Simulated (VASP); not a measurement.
# ReB2 (P6_3/mmc) in VASP: a series of runs, part 2 of 2

VASP 6.6.1. Earlier steps stand in the parts before.

### 3 Relaxation of cell and atoms, PBEsol, target pressure 241 GPa, at which the enthalpy is minimised

Contents of INCAR:

```
  PREC = Accurate
  ENCUT = 600
  EDIFF = 1E-7
  ISMEAR = 0
  SIGMA = 0.3
  LREAL = False
  LASPH = True
  NELM = 100
  ALGO = Normal
  ISIF = 3
  LWAVE = False
  LCHARG = False
  GGA = PS
  IBRION = 2
  NSW = 100
  EDIFFG = -0.002
  PSTRESS = 2410.0
```

Contents of KPOINTS:

```
regular mesh
0
Gamma
  18 18 6
```

Contents of POSCAR:

```
ReB2
1.0
    2.5403801909      0.0000000000      0.0000000000
   -1.2701900955      2.2000337806      0.0000000000
    0.0000000000      0.0000000000      6.8371526257
Re B
2 4
Direct
    0.3333333333      0.6666666667      0.2500000000
    0.6666666667      0.3333333333      0.7500000000
    0.3333333333      0.6666666667      0.5461610371
    0.6666666667      0.3333333333      0.0461610371
    0.3333333333      0.6666666667      0.9538389629
    0.6666666667      0.3333333333      0.4538389629
```

Potentials or basis: VASP PAW PBE potentials, release 64 (Re, B).

Started as:

```
$ cat potpaw_PBE.64/Re/POTCAR potpaw_PBE.64/B/POTCAR > POTCAR
$ mpirun -np 1 vasp_std > vasp.out
```

OUTCAR:

```text
PREC = Accurate
   ENCUT = 600
   EDIFF = 1E-7
   ISMEAR = 0
   LREAL = False
   LASPH = True
   NELM = 100
   ISIF = 3
   GGA = PS
   IBRION = 2
   NSW = 100
   EDIFFG = -0.002
   PSTRESS = 2410.0

 ion  position               nearest neighbor table
   1  0.333  0.667  0.250-   4 2.02   6 2.02   4 2.02   6 2.02   4 2.02   6 2.02   5 2.02   3 2.02

   2  0.667  0.333  0.750-   3 2.02   5 2.02   3 2.02   5 2.02   3 2.02   5 2.02   4 2.02   6 2.02

   3  0.333  0.667  0.546-   6 1.60   6 1.60   6 1.60   2 2.02   2 2.02   2 2.02   1 2.02
   4  0.667  0.333  0.046-   5 1.60   5 1.60   5 1.60   1 2.02   1 2.02   1 2.02   2 2.02
   5  0.333  0.667  0.954-   4 1.60   4 1.60   4 1.60   2 2.02   2 2.02   2 2.02   1 2.02
   6  0.667  0.333  0.454-   3 1.60   3 1.60   3 1.60   1 2.02   1 2.02   1 2.02   2 2.02

  LATTYP: Found a hexagonal cell.
 ALAT       =     2.5403801909
 C/A-ratio  =     2.6913895212

  Lattice vectors:

 A1 = (   2.5403801909,   0.0000000000,   0.0000000000)
 A2 = (  -1.2701900955,   2.2000337806,   0.0000000000)
 A3 = (   0.0000000000,   0.0000000000,   6.8371526257)

Analysis of symmetry for initial positions (statically):
=====================================================================
 Subroutine PRICEL returns:
 Original cell was already a primitive cell.

 Routine SETGRP: Setting up the symmetry group for a
 hexagonal supercell.

 Subroutine GETGRP returns: Found 24 space group operations
 (whereof 12 operations were pure point group operations)
 out of a pool of 24 trial point group operations.

The static configuration has the point symmetry D_3d.
 The point group associated with its full space group is D_6h.

Analysis of symmetry for dynamics (positions and initial velocities):
=====================================================================
 Subroutine PRICEL returns:
 Original cell was already a primitive cell.

 Routine SETGRP: Setting up the symmetry group for a
 hexagonal supercell.

 Subroutine GETGRP returns: Found 24 space group operations
 (whereof 12 operations were pure point group operations)
[... 151 lines left out ...]

 number of electron      26.0000000 magnetization

 Free energy of the ion-electron system (eV)
  ---------------------------------------------------
  ext. energy  EPLUGINS =         0.00000000
  ---------------------------------------------------
  free energy    TOTEN  =       -48.22697888 eV

  energy without entropy =      -48.19252264  energy(sigma->0) =      -48.20975076

------------------------ aborting loop because EDIFF is reached ----------------------------------------

  FORCE on cell =-STRESS in cart. coord.  units (eV):
  Direction    XX          YY          ZZ          XY          YZ          ZX
  --------------------------------------------------------------------------------------
  -------------------------------------------------------------------------------------
  Total       60.0133273     60.0133273     61.8602088     -0.0000000      0.0000000      0.0000000
  in kB     2516.2567155   2516.2567155   2593.6933137     -0.0000001      0.0000000      0.0000000
  external PRESSURE =     132.0689149 kB  Pullay stress =    2410.0000000 kB
[... 109 lines left out ...]
  energy  without entropy=      -48.8631961782  energy(sigma->0) =      -48.88085247

  enthalpy is  TOTEN    =         9.2328969191 eV   P V=       58.1314056723

[... ionic steps 4 to 9 ...]

--------------------------------------- Ionic step       10  -------------------------------------------

 number of electron      26.0000001 magnetization

------------------------ aborting loop because EDIFF is reached ----------------------------------------
[... 79 lines left out ...]
--------------------------------------- Ionic step       12  -------------------------------------------

 number of electron      26.0000001 magnetization

 Free energy of the ion-electron system (eV)
  ---------------------------------------------------
  ext. energy  EPLUGINS =         0.00000000
  ---------------------------------------------------
  free energy    TOTEN  =       -48.83292557 eV

  energy without entropy =      -48.79734002  energy(sigma->0) =      -48.81513279

 E-fermi :  12.5658     XC(G=0): -14.9809

 val. band max:       12.5538623246   @ k =   0.1111  -0.0000   0.1667
 cond. band min:      12.5778819644   @ k =   0.2778   0.0000   0.3333
 fundamental gap:      0.0240196397
 Fermi energy:        12.5658402344

 k-point     1 :       0.0000    0.0000    0.0000
  band No.  band energies     occupation
      1      -4.9522      2.00000
      2      -1.7641      2.00000
      3      -0.0297      2.00000
      4       2.7152      2.00000
      5       6.5475      2.00000
      6       8.2180      2.00000
[... 457 lines left out ...]
      4       2.2318      2.00000
      5       3.7924      2.00000
      6       4.5602      2.00000
[... 9 lines left out ...]
     16      18.4440      0.00000
     17      18.7503      0.00000

 [... further k-points ...]

------------------------ aborting loop because EDIFF is reached ----------------------------------------

  FORCE on cell =-STRESS in cart. coord.  units (eV):
  Direction    XX          YY          ZZ          XY          YZ          ZX
  --------------------------------------------------------------------------------------
  -------------------------------------------------------------------------------------
  Total       58.0686094     58.0686095     58.0723242     -0.0000000      0.0000000      0.0000000
  in kB     2410.1514669   2410.1514670   2410.3056482     -0.0000001      0.0000000      0.0000000
  external PRESSURE =       0.2028607 kB  Pullay stress =    2410.0000000 kB
[... 25 lines left out ...]
  energy  without entropy=      -48.7973400169  energy(sigma->0) =      -48.81513279

  enthalpy is  TOTEN    =         9.2320345358 eV   P V=       58.0649601052

 reached required accuracy - stopping structural energy minimisation
```

CONTCAR:

```text
ReB2
   1.00000000000000
     2.5458291226115390   -0.0000000000400149   -0.0000000000000000
    -1.2729145613905306    2.2047526939193456    0.0000000000000000
     0.0000000000000000    0.0000000000000000    6.8773090296187629
  Re              B
     2     4
Direct
     0.3333333332999970    0.6666666667000030    0.2500000000000000
     0.6666666667000030    0.3333333332999970    0.7500000000000000
     0.3333333332999970    0.6666666667000030    0.5455521569301108
     0.6666666667000030    0.3333333332999970    0.0455521569301107
     0.3333333332999970    0.6666666667000030    0.9544478430698892
     0.6666666667000030    0.3333333332999970    0.4544478430698894

  0.00000000E+00  0.00000000E+00  0.00000000E+00
  0.00000000E+00  0.00000000E+00  0.00000000E+00
  0.00000000E+00  0.00000000E+00  0.00000000E+00
  0.00000000E+00  0.00000000E+00  0.00000000E+00
  0.00000000E+00  0.00000000E+00  0.00000000E+00
  0.00000000E+00  0.00000000E+00  0.00000000E+00
```

It took 6.8 min on 1 thread of Intel Xeon 6975P-C (Granite Rapids), shared host; peak memory 0.26 GiB.

Results:

| Quantity | Value |
| --- | --- |
| Free energy | -48.8329 eV |
| Relaxed volume | 6.43 Å³/atom |
| Relaxed cell | a = 2.546 Å, b = 2.546 Å, c = 6.877 Å, α = 90.00°, β = 90.00°, γ = 120.00° |
| Space group after relaxing (to 0.1 Å) | P6_3/mmc (No. 194) |
| Energy change on relaxing (the run minimises the enthalpy) | -101.0 meV/atom |
| Ionic steps | 12 |
| Pressure after relaxing | 241.0 GPa |
| Band gap on the k mesh | zero (bands 13 and 14 overlap by 4.18 eV) |

Step by step:
```csv
step,energy change (eV),largest force (eV/Å),pressure (GPa),volume (Å³)
1,0.0000,0.2286,254.21,38.21
2,-3.8537,0.3841,168.75,41.19
3,-0.6715,0.1071,239.92,38.65
4,-0.6469,0.1102,240.43,38.63
5,-0.5504,0.1070,241.80,38.57
6,-0.6032,0.0095,241.07,38.60
7,-0.6183,0.0162,240.77,38.61
8,-0.6084,0.0011,240.97,38.60
9,-0.6088,0.0002,240.96,38.60
10,-0.6086,0.0007,240.97,38.60
11,-0.6014,0.0017,241.12,38.60
12,-0.6059,0.0002,241.02,38.60
```

Final structure:
```cif
data_structure
_symmetry_space_group_name_H-M 'P 1'
_symmetry_Int_Tables_number 1
_cell_length_a 2.5458
_cell_length_b 2.5458
_cell_length_c 6.8773
_cell_angle_alpha 90.000
_cell_angle_beta 90.000
_cell_angle_gamma 120.000
_cell_volume 38.60
loop_
_atom_site_label
_atom_site_type_symbol
_atom_site_fract_x
_atom_site_fract_y
_atom_site_fract_z
_atom_site_occupancy
Re1 Re 0.33333 0.66667 0.25000 1
Re2 Re 0.66667 0.33333 0.75000 1
B1 B 0.33333 0.66667 0.54555 1
B2 B 0.66667 0.33333 0.04555 1
B3 B 0.33333 0.66667 0.95445 1
B4 B 0.66667 0.33333 0.45445 1
```

Caveat: the cell is relaxed towards a set pressure, so the run minimises the enthalpy, not the energy; so wide a smearing shifts energies and pressures; the PAW data sets were made with another functional, which shifts forces and pressure a little; spin-orbit coupling is left out, which moves the levels of the heavy elements. Zero-point motion and thermal expansion aren't in these numbers.

### 4 Single point, PBEsol

Contents of INCAR:

```
SYSTEM = ReB2
PREC = Accurate ; ENCUT = 520
EDIFF = 1E-6 ; ISMEAR = 0
SIGMA = 0.3 ; LREAL = .False.
LASPH = .True. ; NELM = 100
ALGO = Normal ; ISIF = 2
LWAVE = .False. ; LCHARG = .False.
GGA = PS ; NBANDS = 22
```

Contents of KPOINTS:

```
regular mesh
0
Gamma
  15 15 6
  0 0 0
```

POSCAR is that of step 3.

Started as:

```
$ cat potpaw_PBE.64/Re/POTCAR potpaw_PBE.64/B/POTCAR > POTCAR
$ mpirun -np 1 vasp_std > vasp.out
```

It took 53 s on 1 thread of Intel Xeon 6975P-C (Granite Rapids), shared host; peak memory 0.21 GiB.

It converged, with:

```
Free energy            : -48.2196 eV
Pressure               : 254.2 GPa
Largest force          : 0.221 eV/Å
Band gap on the k mesh : zero (bands 13 and 14 overlap by 4.23 eV)
```

Forces on the atoms (eV/Å):
```
Re   0.000  0.000  0.000
Re   0.000  0.000  0.000
B    0.000  0.000 -0.221
B    0.000  0.000 -0.221
B    0.000  0.000  0.221
B    0.000  0.000  0.221
```

Stress tensor (GPa, compression positive):
```
251.70   0.00   0.00
  0.00 251.70   0.00
  0.00   0.00 259.23
```

Levels at points of the mesh, in eV from the Fermi level:
```tsv
k point	band 11	band 12	band 13	band 14	band 15	band 16
(0.00, 0.00, 0.00)	-2.68	-2.68	0.70	0.70	2.86	2.86
(0.00, 0.00, 0.50)	-1.27	-1.27	-1.27	-1.27	5.02	5.02
```

Caveat: the stress differs along the axes, from 252 to 259 GPa; so wide a smearing shifts energies and pressures; the PAW data sets were made with another functional, which shifts forces and pressure a little; spin-orbit coupling is left out, which moves the levels of the heavy elements.

### 5 Summary

| task | cell | k mesh | cutoff (eV) | gap on the mesh (eV) | pressure (GPa) | largest force (eV/Å) |
| --- | --- | --- | --- | --- | --- | --- |
| single point | a = 2.540, b = 2.540, c = 6.838 Å, angles 90.0, 90.0, 120.0°, 6 atoms | 18 × 18 × 6 | 520 | none | 254.2 | 0.22 |
| relaxation of cell and atoms | relaxed to 241 GPa from a = 2.540, b = 2.540, c = 6.837 Å, angles 90.0, 90.0, 120.0°, 6 atoms | 18 × 18 × 6 | 600 | none | 241.0 | - |
| single point | a = 2.540, b = 2.540, c = 6.837 Å, angles 90.0, 90.0, 120.0°, 6 atoms | 15 × 15 × 6 | 520 | none | 254.2 | 0.22 |

Alike in all rows: level PBEsol; potentials or basis VASP PAW PBE potentials, release 64 (Re, B); no spin polarisation; smearing gaussian 0.3 eV.

Caveats: so wide a smearing shifts energies and pressures; the PAW data sets were made with another functional, which shifts forces and pressure a little; spin-orbit coupling is left out, which moves the levels of the heavy elements; the stress differs along the axes, from 252 to 259 GPa (at least some runs); the cell is relaxed towards a set pressure, so the run minimises the enthalpy, not the energy (at least some runs).

Total energies depend on the potentials used, so only differences within one code and one set of settings carry meaning.

The gap in the log of VASP goes by the Fermi energy; the results here count the filled bands.